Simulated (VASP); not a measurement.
# Cs3GaCl6 (I4/m) in VASP: further runs

Runs on Cs3GaCl6. Level: PBEsol. Tasks: single point.

Everything below comes from runs of VASP 6.6.1. Logs are shortened: lines on timing, memory, paths and dates and some standing lists are left out, and cuts for length are marked.

### Step 1. The cell of the first run

It takes space group I4/m (No. 87, tetragonal). Conventional cell: a = 7.823 Å, b = 7.823 Å, c = 11.064 Å, α = 90.00°, β = 90.00°, γ = 90.00°. Cs (site symmetry -4) has 12 Cl at 3.90 to 3.97 Å and 4 Cs at 4.79 Å and 4 Ga at 4.79 Å within 5.1 Å. Cs (site symmetry 4/m) has 6 Cl at 3.17 Å within 4.2 Å. Ga (site symmetry 4/m) has 6 Cl at 2.36 Å within 3.1 Å. Within 3.2 Å of Cl (site symmetry 4) lie 1 Ga at 2.36 Å and 1 Cs at 3.17 Å. Within 3.2 Å of Cl (site symmetry m) lie 1 Ga at 2.36 Å and 1 Cs at 3.17 Å.

### Step 2. Single point, PBEsol

INCAR reads:

```
PREC = Accurate ; ENCUT = 520
EDIFF = 1E-6 ; ISMEAR = 0
SIGMA = 0.05 ; LREAL = False
LASPH = True ; NELM = 100
ALGO = Normal ; ISIF = 2
LWAVE = False ; LCHARG = True
GGA = PS ; LELF = True
LVHAR = True ; NBANDS = 52
```

KPOINTS reads:

```
Automatic mesh
0
Gamma
  4 4 4
```

POSCAR reads:

```
Cs3GaCl6
1.0
    0.0000000000      5.5319423093      5.5319423093
    5.5319423093      0.0000000000      5.5319423093
    5.5319423093      5.5319423093      0.0000000000
Cs Ga Cl
3 1 6
Direct
    0.7500000000      0.7500000000      0.7500000000
    0.2500000000      0.2500000000      0.2500000000
    0.5000000000      0.5000000000      0.5000000000
    0.0000000000      0.0000000000      0.0000000000
    0.7863160592      0.2136839408      0.2136839408
    0.2091647324      0.2182031492      0.7817968508
    0.2136839408      0.7863160592      0.7863160592
    0.2182031492      0.7908352676      0.2091647324
    0.7817968508      0.2091647324      0.7908352676
    0.7908352676      0.7817968508      0.2182031492
```

Potentials or basis: VASP PAW PBE potentials, release 64 (Cs_sv, Ga_d, Cl).

The run is started by

```bash
$ cat potpaw_PBE.64/Cs_sv/POTCAR potpaw_PBE.64/Ga_d/POTCAR potpaw_PBE.64/Cl/POTCAR > POTCAR
$ mpirun -np 1 vasp_std > vasp.out
```

OUTCAR:

```text
PREC = Accurate
   ENCUT = 520
   EDIFF = 1E-6
   ISMEAR = 0
   LREAL = False
   LASPH = True
   NELM = 100
   ISIF = 2
   GGA = PS

 ion  position               nearest neighbor table
   1  0.750  0.750  0.750-
   2  0.250  0.250  0.250-
   3  0.500  0.500  0.500-
   4  0.000  0.000  0.000-   5 2.36   7 2.36   6 2.36   8 2.36   9 2.36  10 2.36
   5  0.786  0.214  0.214-   4 2.36
   6  0.209  0.218  0.782-   4 2.36
   7  0.214  0.786  0.786-   4 2.36
   8  0.218  0.791  0.209-   4 2.36
   9  0.782  0.209  0.791-   4 2.36
  10  0.791  0.782  0.218-   4 2.36

  LATTYP: Found a face centered cubic cell.
 ALAT       =    11.0638846186

  Lattice vectors:

 A1 = (   0.0000000000,   5.5319423093,   5.5319423093)
 A2 = (   5.5319423093,   0.0000000000,   5.5319423093)
 A3 = (   5.5319423093,   5.5319423093,   0.0000000000)

Analysis of symmetry for initial positions (statically):
=====================================================================
 Subroutine PRICEL returns:
 Original cell was already a primitive cell.

 Routine SETGRP: Setting up the symmetry group for a
 face centered cubic supercell.

 Subroutine GETGRP returns: Found  8 space group operations
 (whereof  8 operations were pure point group operations)
 out of a pool of 48 trial point group operations.

The static configuration has the point symmetry C_4h.

Analysis of symmetry for dynamics (positions and initial velocities):
=====================================================================
 Subroutine PRICEL returns:
 Original cell was already a primitive cell.

 Routine SETGRP: Setting up the symmetry group for a
 face centered cubic supercell.

 Subroutine GETGRP returns: Found  8 space group operations
 (whereof  8 operations were pure point group operations)
 out of a pool of 48 trial point group operations.

The dynamic configuration has the point symmetry C_4h.

 Subroutine INISYM returns: Found  8 space group operations
 (whereof  8 operations are pure point group operations),
 and found     1 'primitive' translations

----------------------------------------------------------------------------------------

                                     Primitive cell

  volume of cell :     338.5813

  direct lattice vectors                    reciprocal lattice vectors
     0.000000000  5.531942309  5.531942309    -0.090384167  0.090384167  0.090384167
     5.531942309  0.000000000  5.531942309     0.090384167 -0.090384167  0.090384167
     5.531942309  5.531942309  0.000000000     0.090384167  0.090384167 -0.090384167

  length of vectors
     7.823347840  7.823347840  7.823347840     0.156549970  0.156549970  0.156549970

  position of ions in fractional coordinates (direct lattice)
     0.750000000  0.750000000  0.750000000
     0.250000000  0.250000000  0.250000000
     0.500000000  0.500000000  0.500000000
     0.000000000  0.000000000  0.000000000
     0.786316059  0.213683941  0.213683941
     0.209164732  0.218203149  0.781796851
     0.213683941  0.786316059  0.786316059
     0.218203149  0.790835268  0.209164732
     0.781796851  0.209164732  0.790835268
     0.790835268  0.781796851  0.218203149

  ion indices of the primitive-cell ions
   primitive index   ion index
                 1           1
                 2           2
                 3           3
                 4           4
                 5           5
                 6           6
                 7           7
                 8           8
                 9           9
                10          10

----------------------------------------------------------------------------------------

 KPOINTS: Automatic mesh

Automatic generation of k-mesh.
 Grid dimensions read from file:
 generate k-points for:    4    4    4

 Generating k-lattice:

  Cartesian coordinates                     Fractional coordinates (reciprocal lattice)
    -0.022596042  0.022596042  0.022596042     0.250000000  0.000000000  0.000000000
     0.022596042 -0.022596042  0.022596042     0.000000000  0.250000000  0.000000000
     0.022596042  0.022596042 -0.022596042     0.000000000  0.000000000  0.250000000

  Length of vectors
     0.039137493  0.039137493  0.039137493

  Shift w.r.t. Gamma in fractional coordinates (k-lattice)
     0.000000000  0.000000000  0.000000000

 Subroutine IBZKPT returns following result:
 ===========================================

 Found     14 irreducible k-points:

 Following reciprocal coordinates:
            Coordinates               Weight
  0.000000  0.000000  0.000000      1.000000
  0.250000  0.000000  0.000000      8.000000
  0.500000  0.000000  0.000000      4.000000
  0.250000  0.250000  0.000000      4.000000
  0.000000  0.250000  0.250000      2.000000
  0.500000  0.250000  0.000000      8.000000
  0.000000  0.500000  0.250000      8.000000
  0.250000  0.250000 -0.250000      8.000000
 -0.250000  0.250000  0.000000      8.000000
  0.000000 -0.250000  0.250000      4.000000
  0.500000  0.500000  0.000000      2.000000
  0.000000  0.500000  0.500000      1.000000
 -0.250000  0.500000  0.250000      4.000000
  0.500000  0.250000 -0.250000      2.000000
   k-points           NKPTS =     14   k-points in BZ     NKDIM =     14   number of bands    NBANDS=     52
   number of dos      NEDOS =    301   number of ions     NIONS =     10
   total plane-waves  NPLWV = 216000
   dimension x,y,z NGX =    60 NGY =   60 NGZ =   60
   dimension x,y,z NGXF=   120 NGYF=  120 NGZF=  120
   ions per type =               3   1   6
   NGX,Y,Z   is equivalent  to a cutoff of  12.75, 12.75, 12.75 a.u.
   NGXF,Y,Z  is equivalent  to a cutoff of  25.50, 25.50, 25.50 a.u.
 SYSTEM =  unknown system
   PREC   = accura    normal or accurate (medium, high low for compatibility)
   ISTART =      0    job   : 0-new  1-cont  2-samecut
   ICHARG =      2    charge: 1-file 2-atom 10-const
   ISPIN  =      1    spin polarized calculation?
   LNONCOLLINEAR =      F non collinear calculations
   LSORBIT =      F    spin-orbit coupling
   LASPH  =      T    aspherical Exc in radial PAW
   ENCUT  =  520.0 eV  38.22 Ry    6.18 a.u.  14.55 14.55 14.55*2*pi/ulx,y,z
   NELM   =    100;   NELMIN=  2; NELMDL= -5     # of ELM steps
   EDIFF  = 0.1E-05   stopping-criterion for ELM
   LREAL  =      F    real-space projection
[... 7 lines left out ...]
   TEBEG  =    0.0;   TEEND  =   0.0 temperature during run
   PSTRESS=    0.0 pullay stress
   NELECT =      82.0000    total number of electrons
   NUPDOWN=      -1.0000    fix difference up-down
   EMIN   =  10.00;   EMAX   =-10.00  energy-range for DOS
   EFERMI =   0.00;   METHOD = LEGACY
   ISMEAR =     0;   SIGMA  =   0.05  broadening in eV -4-tet -1-fermi 0-gaus
   EFERMI_NEDOS =   21; number of points for ismear=-14 and -15
   IALGO  =     38    algorithm
   IMIX   =      4    mixing-type and parameters
     AMIX     =   0.40;   BMIX     =  1.00
     AMIX_MAG =   1.60;   BMIX_MAG =  1.00
  volume/ion in A,a.u.               =      33.86       228.49
  Fermi-wavevector in a.u.,A,eV,Ry     =   1.020450  1.928371 14.167999  1.041319
  Thomas-Fermi vector in A             =   2.154020
   LORBIT       =      0    0 simple, 1 ext, 2 COOP (PROOUT), +10 PAW based schemes
   GGA     = PS    functional components
   LHFCALC =     F    Hartree Fock is set to
   AEXX    =    0.0000 exact exchange contribution
   IVDW    =     0    specifies the selected vdW correction
   LEPSILON=     F    determine dielectric tensor
   LRPA    =     F    only Hartree local field effects (RPA)
 non-spin polarized calculation
 Gauss-broadening in eV      SIGMA  =   0.05
  energy-cutoff  :      520.00
  volume of cell :      338.58
 maximum number of plane-waves:      9185
 NGX is ok and might be reduce to    60
   NGX = 29   NGY = 29   NGZ = 29

 number of electron      82.0000006 magnetization

 Free energy of the ion-electron system (eV)
  ---------------------------------------------------
  ext. energy  EPLUGINS =         0.00000000
  ---------------------------------------------------
  free energy    TOTEN  =       -34.59583007 eV

  energy without entropy =      -34.59583007  energy(sigma->0) =      -34.59583007

 E-fermi :  -0.3568     XC(G=0):  -8.0076

 val. band max:       -0.6047130343   @ k =   0.0000   0.0000   0.0000
 cond. band min:       3.1342943328   @ k =   0.0000   0.0000   0.0000
 fundamental gap:      3.7390073671
 Fermi energy:        -0.3567580604

 k-point     1 :       0.0000    0.0000    0.0000
  band No.  band energies     occupation
      1     -20.0923      2.00000
      2     -20.0845      2.00000
      3     -19.6033      2.00000
      4     -14.2241      2.00000
      5     -14.2233      2.00000
      6     -14.1775      2.00000
[... 44 lines left out ...]
     51       6.0922      0.00000
     52       6.3794      0.00000

 k-point     2 :       0.2500    0.0000    0.0000
  band No.  band energies     occupation
      1     -20.0908      2.00000
      2     -20.0853      2.00000
      3     -19.6035      2.00000
      4     -14.2277      2.00000
      5     -14.2269      2.00000
      6     -14.1934      2.00000
[... 44 lines left out ...]
     51       6.3671      0.00000
     52       6.9457      0.00000

 k-point     3 :       0.5000    0.0000    0.0000
  band No.  band energies     occupation
      1     -20.0878      2.00000
      2     -20.0876      2.00000
      3     -19.6038      2.00000
      4     -14.2312      2.00000
      5     -14.2304      2.00000
      6     -14.2088      2.00000
[... 44 lines left out ...]
     51       6.6444      0.00000
     52       7.1700      0.00000
[... 496 lines left out ...]
 k-point    13 :      -0.2500    0.5000    0.2500
  band No.  band energies     occupation
      1     -20.0875      2.00000
      2     -20.0875      2.00000
      3     -19.6040      2.00000
      4     -14.2291      2.00000
      5     -14.2226      2.00000
      6     -14.1951      2.00000
[... 44 lines left out ...]
     51       6.7837      0.00000
     52       7.3007      0.00000

 k-point    14 :       0.5000    0.2500   -0.2500
  band No.  band energies     occupation
      1     -20.0875      2.00000
      2     -20.0875      2.00000
      3     -19.6040      2.00000
      4     -14.2303      2.00000
      5     -14.2220      2.00000
      6     -14.1946      2.00000
[... 44 lines left out ...]
     51       6.7712      0.00000
     52       7.2998      0.00000

------------------------ aborting loop because EDIFF is reached ----------------------------------------

  FORCE on cell =-STRESS in cart. coord.  units (eV):
  Direction    XX          YY          ZZ          XY          YZ          ZX
  --------------------------------------------------------------------------------------
  -------------------------------------------------------------------------------------
  Total       -0.0066700     -0.0180539     -0.0180539     -0.0000000     -0.0000001      0.0000000
  in kB       -0.0315624     -0.0854314     -0.0854314     -0.0000000     -0.0000004      0.0000000
  external PRESSURE =      -0.0674751 kB  Pullay stress =       0.0000000 kB

 VOLUME and BASIS-vectors are now :
 -----------------------------------------------------------------------------
  energy-cutoff  :      520.00
  volume of cell :      338.58
      direct lattice vectors                 reciprocal lattice vectors
     0.000000000  5.531942309  5.531942309    -0.090384167  0.090384167  0.090384167
     5.531942309  0.000000000  5.531942309     0.090384167 -0.090384167  0.090384167
     5.531942309  5.531942309  0.000000000     0.090384167  0.090384167 -0.090384167

 POSITION                                       TOTAL-FORCE (eV/Angst)
 -----------------------------------------------------------------------------------
      8.29791      8.29791      8.29791        -0.000000      0.000000      0.000000
      2.76597      2.76597      2.76597         0.000000      0.000000     -0.000000
      5.53194      5.53194      5.53194        -0.000000      0.000000      0.000000
      0.00000      0.00000      0.00000        -0.000000      0.000000      0.000000
      2.36417      5.53194      5.53194        -0.012258      0.000000      0.000000
      5.53194      5.48194      2.36417        -0.000000     -0.012264     -0.013881
      8.69971      5.53194      5.53194         0.012258      0.000000      0.000000
      5.53194      2.36417      5.58194        -0.000000     -0.013881      0.012264
      5.53194      8.69971      5.48194        -0.000000      0.013881     -0.012264
      5.53194      5.58194      8.69971        -0.000000      0.012264      0.013881
 -----------------------------------------------------------------------------------
    total drift:                               -0.000000     -0.000000     -0.000000

  FREE ENERGIE OF THE ION-ELECTRON SYSTEM (eV)
  ---------------------------------------------------
  free  energy   TOTEN  =       -34.5958300699 eV

  energy  without entropy=      -34.5958300699  energy(sigma->0) =      -34.59583007
```

Wall time 6 min (1 thread of Intel Xeon 8481C, shared host); peak memory 0.61 GiB.

What came out:

* Free energy: -34.5958 eV
* Pressure: 0.0 GPa
* Largest force: 0.019 eV/Å
* Band gap on the k mesh: 3.74 eV

Forces in eV/Å, atoms in the order of the input:
```
Cs   0.000  0.000  0.000
Cs   0.000  0.000  0.000
Cs   0.000  0.000  0.000
Ga   0.000  0.000  0.000
Cl  -0.012  0.000  0.000
Cl   0.000 -0.012 -0.014
Cl   0.012  0.000  0.000
Cl   0.000 -0.014  0.012
Cl   0.000  0.014 -0.012
Cl   0.000  0.012  0.014
```

Caveat: the PAW data sets were made with another functional, which shifts forces and pressure a little; spin-orbit coupling is left out, which moves the levels of the heavy elements. A k mesh can miss the band edges.

### Step 3. Single point, PBEsol

INCAR reads:

```
SYSTEM = Cs3GaCl6
PREC = Accurate ; ENCUT = 500
EDIFF = 1E-6 ; ISMEAR = 0
SIGMA = 0.05 ; LREAL = .FALSE.
LASPH = .TRUE. ; NELM = 120
ALGO = Normal ; ISIF = 2
LWAVE = .FALSE. ; LCHARG = .FALSE.
GGA = PS ; NELECT = 83.0
NBANDS = 52 ; GGA_COMPAT = .FALSE.
```

KPOINTS reads:

```
regular mesh
0
G
  4 4 4
  0 0 0
```

POSCAR: that of step 2 with these lines changed.

```diff
@@ -13,6 +13,6 @@
     0.7863160592      0.2136839408      0.2136839408
-    0.2091647324      0.2182031492      0.7817968508
+    0.2046455241      0.2227223575      0.7772776425
     0.2136839408      0.7863160592      0.7863160592
-    0.2182031492      0.7908352676      0.2091647324
-    0.7817968508      0.2091647324      0.7908352676
-    0.7908352676      0.7817968508      0.2182031492
+    0.2227223575      0.7953544759      0.2046455241
+    0.7772776425      0.2046455241      0.7953544759
+    0.7953544759      0.7772776425      0.2227223575
```

Potentials or basis: VASP PAW PBE potentials, release 64 (Cs_sv, Ga_d, Cl).

The run is started by

```bash
$ cat potpaw_PBE.64/Cs_sv/POTCAR potpaw_PBE.64/Ga_d/POTCAR potpaw_PBE.64/Cl/POTCAR > POTCAR
$ mpirun -np 1 vasp_std > vasp.out
```

Run time: 5.7 min. Hardware: 1 thread of Intel Xeon 8481C, shared host; peak memory 0.6 GiB.

The run converged. Its results:

```
Free energy   : -30.8857 eV
Largest force : 1.279 eV/Å
```

Forces in eV/Å, atoms in the order of the input:
```
Cs   0.000  0.000  0.000
Cs   0.000  0.000  0.000
Cs   0.000  0.000  0.000
Ga   0.000  0.000  0.000
Cl   1.279  0.000  0.000
Cl   0.000 -0.100  1.268
Cl  -1.279  0.000  0.000
Cl   0.000  1.268  0.100
Cl   0.000 -1.268 -0.100
Cl   0.000  0.100 -1.268
```

Levels at points of the mesh, in eV from the Fermi level:
| k point | band 39 | band 40 | band 41 | band 42 | band 43 | band 44 | band 45 | band 46 |
| --- | --- | --- | --- | --- | --- | --- | --- | --- |
| (0.00, 0.00, 0.00) | -4.56 | -4.55 | -4.55 | -0.62 | 0.44 | 1.09 | 1.11 | 1.57 |
| (0.50, 0.00, 0.00) | -4.69 | -4.68 | -4.66 | 0.37 | 1.29 | 1.37 | 1.76 | 1.88 |
| (0.50, 0.50, 0.00) | -4.89 | -4.89 | -4.56 | -0.29 | 1.48 | 1.56 | 1.99 | 2.12 |
| (0.00, 0.50, 0.50) | -4.89 | -4.89 | -4.56 | -0.28 | 1.47 | 1.58 | 1.97 | 2.12 |

Caveat: the cell carries a net charge on a neutralising background, which shifts energy and pressure; the cell is charged against a uniform background, so pressure and absolute levels hang on convention; the PAW data sets were made with another functional, which shifts forces and pressure a little; spin-orbit coupling is left out, which moves the levels of the heavy elements; an odd number of electrons without spin polarisation forces a metal; a magnetic or distorted state may lie lower.
